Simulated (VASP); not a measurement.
# Lattice of CrB2 across functionals and dispersion corrections, part 3 of 8

Aim: relax CrB2 at several levels and hold each cell against experiment. The start is a cell from a database of measured crystal structures.

VASP 6.6.1, plane waves and PAW; the level of theory is named at each step.

Still holding for the runs below: A U on the itinerant d states of such a compound is hard to justify; it moves the bands at the Fermi level and favours large moments.

So far. Step 2 (Magnetic order: ferromagnetic): The run ends ferromagnetic with a largest moment of 2.58 μB, and the mesh shows no gap. Step 3 (Magnetic order: antiferromagnetic, q = (0, 0, 1/2)): The energy lies -11.5 meV an atom from the first pattern. The run ends antiferromagnetic with a largest moment of 2.76 μB, and the mesh shows no gap.

### Step 4. Magnetic order: antiferromagnetic, q = (1/2, 1/2, 1/2)

Level of this step: LDA, DFT+U (Cr d 4 eV), spin-polarised from an antiferromagnetic start; plane waves and PAW (Cr_pv, B) (VASP).

Next, a pattern with opposite moments, which needs a doubled cell; q is given in the reciprocal vectors of the primitive cell.

The input, INCAR:

```
SYSTEM = CrB2
PREC = Accurate
ENCUT = 420
EDIFF = 1E-06
NELM = 100
ISMEAR = -1
SIGMA = 0.05
LREAL = .FALSE.
ALGO = Normal
GGA = CA
NBANDS = 27
ISPIN = 2
MAGMOM = 3 -3 0 0 0 0
LDAU = .TRUE.
LDAUTYPE = 2
LDAUL = 2 -1
LDAUU = 4 0
LDAUJ = 0 0
LDAUPRINT = 1
LASPH = .TRUE.
LMAXMIX = 4
LORBIT = 11
LWAVE = .FALSE.
LCHARG = .FALSE.
KPAR = 8
ISIF = 2
```

The input, POSCAR:

```
CrB2
1.0
    5.9400000000      0.0000000000      0.0000000000
    1.4850000000      2.5720954492      0.0000000000
    2.9700000000      0.0000000000      3.0700000000
Cr B
2 4
Direct
    0.0000000000      0.0000000000      0.0000000000
    0.5000000000      0.0000000000      0.0000000000
    0.5833333333      0.6666666667      0.5000000000
    0.0833333333      0.6666666667      0.5000000000
    0.9166666667      0.3333333333      0.5000000000
    0.4166666667      0.3333333333      0.5000000000
```

The input, KPOINTS:

```
Automatic mesh
0
Gamma
9 9 9
0 0 0
```

PAW data sets: Cr_pv and B (PBE family, release 64).

The run is started by

```
$ mpirun -np 8 vasp_std
```

Output:

```text
[... set-up lines as in an earlier step ...]
 entering main loop
       N       E                     dE             d eps       ncg     rms          rms(c)
DAV:   1     0.316078676039E+03    0.31608E+03   -0.16631E+04 13580   0.125E+03
DAV:   2    -0.353237110592E+02   -0.35140E+03   -0.33854E+03 13580   0.398E+02
DAV:   3    -0.551480164685E+02   -0.19824E+02   -0.19293E+02 16790   0.989E+01
DAV:   4    -0.555869713703E+02   -0.43895E+00   -0.43572E+00 16721   0.136E+01
DAV:   5    -0.555980219881E+02   -0.11051E-01   -0.11045E-01 18492   0.211E+00    0.348E+01
DAV:   6    -0.502697511029E+02    0.53283E+01   -0.14014E+02 16324   0.962E+01    0.285E+01
DAV:   7    -0.443493094905E+02    0.59204E+01   -0.48322E+01 15756   0.687E+01    0.876E+00
DAV:   8    -0.446982478576E+02   -0.34894E+00   -0.25020E+00 16193   0.977E+00    0.427E+00
DAV:   9    -0.448160026980E+02   -0.11775E+00   -0.10279E+00 18203   0.648E+00    0.204E+00
DAV:  10    -0.448101411047E+02    0.58616E-02   -0.22585E-01 16381   0.394E+00    0.157E+00
DAV:  11    -0.448128861615E+02   -0.27451E-02   -0.14516E-02 17155   0.105E+00    0.858E-01
DAV:  12    -0.448172643414E+02   -0.43782E-02   -0.17648E-02 18698   0.101E+00    0.235E-01
DAV:  13    -0.448176313016E+02   -0.36696E-03   -0.25492E-03 16222   0.324E-01    0.852E-02
DAV:  14    -0.448176640689E+02   -0.32767E-04   -0.11561E-04 15449   0.707E-02    0.388E-02
DAV:  15    -0.448176756283E+02   -0.11559E-04   -0.33715E-05 17229   0.439E-02    0.214E-02
DAV:  16    -0.448176808336E+02   -0.52053E-05   -0.16393E-05 17290   0.266E-02    0.125E-02
DAV:  17    -0.448176821196E+02   -0.12860E-05   -0.51306E-06 14094   0.129E-02    0.476E-03
DAV:  18    -0.448176824340E+02   -0.31444E-06   -0.70508E-07  8655   0.519E-03
   1 F= -.44817682E+02 E0= -.44812887E+02  d E =-.959047E-02  mag=     0.0000
```

Run time: 71 s. Hardware: 8 MPI ranks of AMD EPYC 7R43, shared host; peak memory 2 GiB.

From OUTCAR (step 4):

```text
  LATTYP: Found a body centered orthorhombic cell.
 ALAT       =     2.9700000000
 B/A-ratio  =     1.7320508076
 C/A-ratio  =     2.0673400674

 Subroutine GETGRP returns: Found  8 space group operations
 (whereof  8 operations were pure point group operations)

The static configuration has the point symmetry D_2h.

 Found    125 irreducible k-points:

   k-points           NKPTS =    125   k-points in BZ     NKDIM =    125   number of bands    NBANDS=     27

   dimension x,y,z NGX =    40 NGY =   20 NGZ =   30
   dimension x,y,z NGXF=    80 NGYF=   40 NGZF=   60

   ENCUT  =  420.0 eV  30.87 Ry    5.56 a.u.   9.93  4.96  7.14*2*pi/ulx,y,z

   NELECT =      36.0000    total number of electrons

atom =   1  type =  1  l = 2

 onsite density matrix

spin component  1

  0.7575 -0.0000 -0.0366  0.0000 -0.0175
 -0.0000  0.6182  0.0000  0.0590  0.0000
 -0.0366  0.0000  0.8653 -0.0000  0.0212
  0.0000  0.0590 -0.0000  0.5501  0.0000
 -0.0175  0.0000  0.0212  0.0000  0.7373

spin component  2

  0.1450 -0.0000 -0.0071  0.0000 -0.0145
 -0.0000  0.2354 -0.0000 -0.0395 -0.0000
 -0.0071 -0.0000  0.0706 -0.0000  0.0041
  0.0000 -0.0395 -0.0000  0.2810  0.0000
 -0.0145 -0.0000  0.0041  0.0000  0.1282

 occupancies and eigenvectors

  o =  0.0698  v =  0.0000  0.0000  0.0000  0.0000  0.0000 -0.0848 -0.0000 -0.9952 -0.0000  0.0490      0.0000  0.0000  0.0000  0.0000  0.0000  0.0000  0.0000  0.0000  0.0000  0.0000
  o =  0.1198  v =  0.0000  0.0000  0.0000  0.0000  0.0000 -0.5000 -0.0000  0.0000 -0.0000 -0.8660      0.0000  0.0000  0.0000  0.0000  0.0000  0.0000  0.0000  0.0000  0.0000  0.0000
  o =  0.1542  v =  0.0000  0.0000  0.0000  0.0000  0.0000  0.8619 -0.0000 -0.0979 -0.0000 -0.4976      0.0000  0.0000  0.0000  0.0000  0.0000  0.0000  0.0000  0.0000  0.0000  0.0000
  o =  0.2126  v =  0.0000  0.0000  0.0000  0.0000  0.0000  0.0000 -0.8660  0.0000 -0.5000 -0.0000      0.0000  0.0000  0.0000  0.0000  0.0000  0.0000  0.0000  0.0000  0.0000  0.0000
  o =  0.3038  v =  0.0000  0.0000  0.0000  0.0000  0.0000 -0.0000  0.5000  0.0000 -0.8660 -0.0000      0.0000  0.0000  0.0000  0.0000  0.0000  0.0000  0.0000  0.0000  0.0000  0.0000
  o =  0.5160  v = -0.0000  0.5000  0.0000 -0.8660 -0.0000  0.0000  0.0000  0.0000  0.0000  0.0000      0.0000  0.0000  0.0000  0.0000  0.0000  0.0000  0.0000  0.0000  0.0000  0.0000
  o =  0.6523  v = -0.0000  0.8660 -0.0000  0.5000 -0.0000  0.0000  0.0000  0.0000  0.0000  0.0000      0.0000  0.0000  0.0000  0.0000  0.0000  0.0000  0.0000  0.0000  0.0000  0.0000
  o =  0.7272  v =  0.5000  0.0000  0.0000  0.0000  0.8660  0.0000  0.0000  0.0000  0.0000  0.0000      0.0000  0.0000  0.0000  0.0000  0.0000  0.0000  0.0000  0.0000  0.0000  0.0000
  o =  0.7519  v =  0.8115 -0.0000  0.3493 -0.0000 -0.4685  0.0000  0.0000  0.0000  0.0000  0.0000      0.0000  0.0000  0.0000  0.0000  0.0000  0.0000  0.0000  0.0000  0.0000  0.0000
  o =  0.8811  v = -0.3025  0.0000  0.9370  0.0000  0.1747  0.0000  0.0000  0.0000  0.0000  0.0000      0.0000  0.0000  0.0000  0.0000  0.0000  0.0000  0.0000  0.0000  0.0000  0.0000

atom =   2  type =  1  l = 2

 onsite density matrix

spin component  1

spin component  2

  0.7575 -0.0000 -0.0366 -0.0000 -0.0175
 -0.0000  0.6182  0.0000  0.0590  0.0000
 -0.0366  0.0000  0.8653 -0.0000  0.0212
 -0.0000  0.0590 -0.0000  0.5501  0.0000
 -0.0175  0.0000  0.0212  0.0000  0.7373

 occupancies and eigenvectors

  o =  0.0698  v = -0.0848 -0.0000 -0.9952 -0.0000  0.0490  0.0000  0.0000  0.0000  0.0000  0.0000      0.0000  0.0000  0.0000  0.0000  0.0000  0.0000  0.0000  0.0000  0.0000  0.0000
  o =  0.1198  v = -0.5000 -0.0000  0.0000  0.0000 -0.8660  0.0000  0.0000  0.0000  0.0000  0.0000      0.0000  0.0000  0.0000  0.0000  0.0000  0.0000  0.0000  0.0000  0.0000  0.0000
  o =  0.1542  v =  0.8619 -0.0000 -0.0979 -0.0000 -0.4976  0.0000  0.0000  0.0000  0.0000  0.0000      0.0000  0.0000  0.0000  0.0000  0.0000  0.0000  0.0000  0.0000  0.0000  0.0000
  o =  0.2126  v =  0.0000 -0.8660  0.0000 -0.5000  0.0000  0.0000  0.0000  0.0000  0.0000  0.0000      0.0000  0.0000  0.0000  0.0000  0.0000  0.0000  0.0000  0.0000  0.0000  0.0000
  o =  0.3038  v = -0.0000  0.5000  0.0000 -0.8660 -0.0000  0.0000  0.0000  0.0000  0.0000  0.0000      0.0000  0.0000  0.0000  0.0000  0.0000  0.0000  0.0000  0.0000  0.0000  0.0000
  o =  0.5160  v =  0.0000  0.0000  0.0000  0.0000  0.0000  0.0000  0.5000  0.0000 -0.8660  0.0000      0.0000  0.0000  0.0000  0.0000  0.0000  0.0000  0.0000  0.0000  0.0000  0.0000
  o =  0.6523  v =  0.0000  0.0000  0.0000  0.0000  0.0000 -0.0000 -0.8660 -0.0000 -0.5000 -0.0000      0.0000  0.0000  0.0000  0.0000  0.0000  0.0000  0.0000  0.0000  0.0000  0.0000
  o =  0.7272  v =  0.0000  0.0000  0.0000  0.0000  0.0000  0.5000 -0.0000  0.0000 -0.0000  0.8660      0.0000  0.0000  0.0000  0.0000  0.0000  0.0000  0.0000  0.0000  0.0000  0.0000
  o =  0.7519  v =  0.0000  0.0000  0.0000  0.0000  0.0000  0.8115 -0.0000  0.3493 -0.0000 -0.4685      0.0000  0.0000  0.0000  0.0000  0.0000  0.0000  0.0000  0.0000  0.0000  0.0000
  o =  0.8811  v =  0.0000  0.0000  0.0000  0.0000  0.0000 -0.3025 -0.0000  0.9370 -0.0000  0.1747      0.0000  0.0000  0.0000  0.0000  0.0000  0.0000  0.0000  0.0000  0.0000  0.0000

 E-fermi :  10.1632

 spin component 1
 k-point     1 :       0.0000    0.0000    0.0000
  band No.  band energies     occupation
    ...
     14       6.2503      1.00000
     15       7.0771      1.00000
     16       7.3997      1.00000
     17       9.9372      0.98923
     18       9.9949      0.96660
     19      10.4712      0.00211
     20      11.8028      0.00000
     21      12.0793      0.00000
     22      13.6264      0.00000
     23      14.0939      0.00000
    ...

 k-point     2 :       0.1111    0.0000    0.0000
  band No.  band energies     occupation
    ...
     14       6.2828      1.00000
     15       7.0752      1.00000
     16       7.4346      1.00000
     17       9.8090      0.99916
     18      10.0619      0.88354
     19      10.3652      0.01729
     20      11.7561      0.00000
     21      12.0012      0.00000
     22      13.5354      0.00000
     23      13.7228      0.00000
    ...

 k-point     3 :       0.2222    0.0000   -0.0000
  band No.  band energies     occupation
    ...
     14       6.3712      1.00000
     15       6.8414      1.00000
     16       7.6779      1.00000
     17       9.2716      1.00000
     18      10.1299      0.66056
     19      10.3577      0.02003
     20      11.4440      0.00000
     21      12.0618      0.00000
     22      13.0581      0.00000
     23      13.5132      0.00000
    ...

 k-point     4 :       0.3333    0.0000   -0.0000
  band No.  band energies     occupation
    ...
     14       6.4782      1.00000
     15       6.4936      1.00000
     16       8.0725      1.00000
     17       8.5488      1.00000
     18       9.9224      0.99196
     19      10.5069      0.00103
     20      11.2179      0.00000
     21      12.2143      0.00000
     22      12.3994      0.00000
     23      13.6028      0.00000
    ...

  Total       -0.2148765      1.3665299      1.5306198      1.3695381      0.0000000      0.0000000
  in kB       -7.3398584     46.6785983     52.2836621     46.7813558      0.0000000      0.0000000
  external PRESSURE =      30.5408006 kB  Pullay stress =       0.0000000 kB

  energy-cutoff  :      420.00
  volume of cell :       46.90
      direct lattice vectors                 reciprocal lattice vectors
     5.940000000  0.000000000  0.000000000     0.168350168 -0.097197015 -0.162866450
     1.485000000  2.572095449  0.000000000     0.000000000  0.388788060  0.000000000
     2.970000000  0.000000000  3.070000000     0.000000000  0.000000000  0.325732899

 POSITION                                       TOTAL-FORCE (eV/Angst)
 -----------------------------------------------------------------------------------
      0.00000      0.00000      0.00000         0.000000      0.000000     -0.000000
      2.97000      0.00000      0.00000         0.000000      0.000000     -0.000000
      5.94000      1.71473      1.53500        -0.156070      0.090107      0.000000
      2.97000      1.71473      1.53500        -0.156070      0.090107      0.000000
      7.42500      0.85737      1.53500         0.156070     -0.090107     -0.000000
      4.45500      0.85737      1.53500         0.156070     -0.090107     -0.000000
 -----------------------------------------------------------------------------------
    total drift:                               -0.000000      0.000000     -0.000000

  FREE ENERGIE OF THE ION-ELECTRON SYSTEM (eV)
  ---------------------------------------------------
  free  energy   TOTEN  =       -44.8176824340 eV

  energy  without entropy=      -44.8080919627  energy(sigma->0) =      -44.81288720

 total charge
# of ion       s       p       d       tot
------------------------------------------
    1        0.265   6.366   4.351  10.982
    2        0.265   6.366   4.351  10.982
    3        0.682   1.363   0.000   2.045
    4        0.682   1.363   0.000   2.045
    5        0.682   1.363   0.000   2.045
    6        0.682   1.363   0.000   2.045
--------------------------------------------------
tot          3.259  18.184   8.702  30.146

 magnetization (x)
# of ion       s       p       d       tot
------------------------------------------
    1        0.010   0.025   2.660   2.695
    2       -0.010  -0.025  -2.660  -2.695
    3        0.000   0.000   0.000   0.000
    4        0.000   0.000   0.000   0.000
    5        0.000   0.000   0.000   0.000
    6        0.000   0.000   0.000   0.000
--------------------------------------------------
tot          0.000   0.000   0.000   0.000

[... 6 further parts left out ...]
```

At this level the cell is under a pressure of 3.1 GPa, so at these settings it is away from equilibrium.

Numbers from this step:

```yaml
scf_cycles: 18
irreducible_k_points: 125
symmetry_operations: 8
free_energy_toten: -44.82 eV
energy_at_zero_smearing: -44.81 eV
fermi_energy: 10.16 eV
pressure: 3.054 GPa
```

Spin moment in the PAW sphere by atom:

```csv
atom,spin moment in the PAW sphere (μB)
Cr1,2.69
Cr2,-2.69
B3,0.00
B4,0.00
B5,0.00
B6,0.00
```

Force by atom:

```csv
atom,x (eV/Å),y (eV/Å),z (eV/Å),size
Cr1,0.000,0.000,0.000,0.000
Cr2,0.000,0.000,0.000,0.000
B3,-0.156,0.090,0.000,0.180
B4,-0.156,0.090,0.000,0.180
B5,0.156,-0.090,0.000,0.180
B6,0.156,-0.090,0.000,0.180
```

The energy lies +17.9 meV an atom from the first pattern. The run ends antiferromagnetic with a largest moment of 2.69 μB, and the mesh shows no gap.

[end of part 3 of 8]

[Lines on the potential files, build, host, timing and source positions are cut from VASP's logs without a mark.]

[Logs are printed without paths, hosts, clocks, repeated set-up lines and the standing remarks that a program may print on its own settings, such as how far it seeks lower states.]

[Hosts, paths, dates, database ids (printed as entryN), source tags and the programs' standing remarks are cut or masked in the printed files.]

[A measured line is paired with the nearest computed mode of its activity, which favours agreement.]

[In band tables of VASP the shares of atoms and orbitals are scaled to a sum of 1 inside the atoms' spheres.]
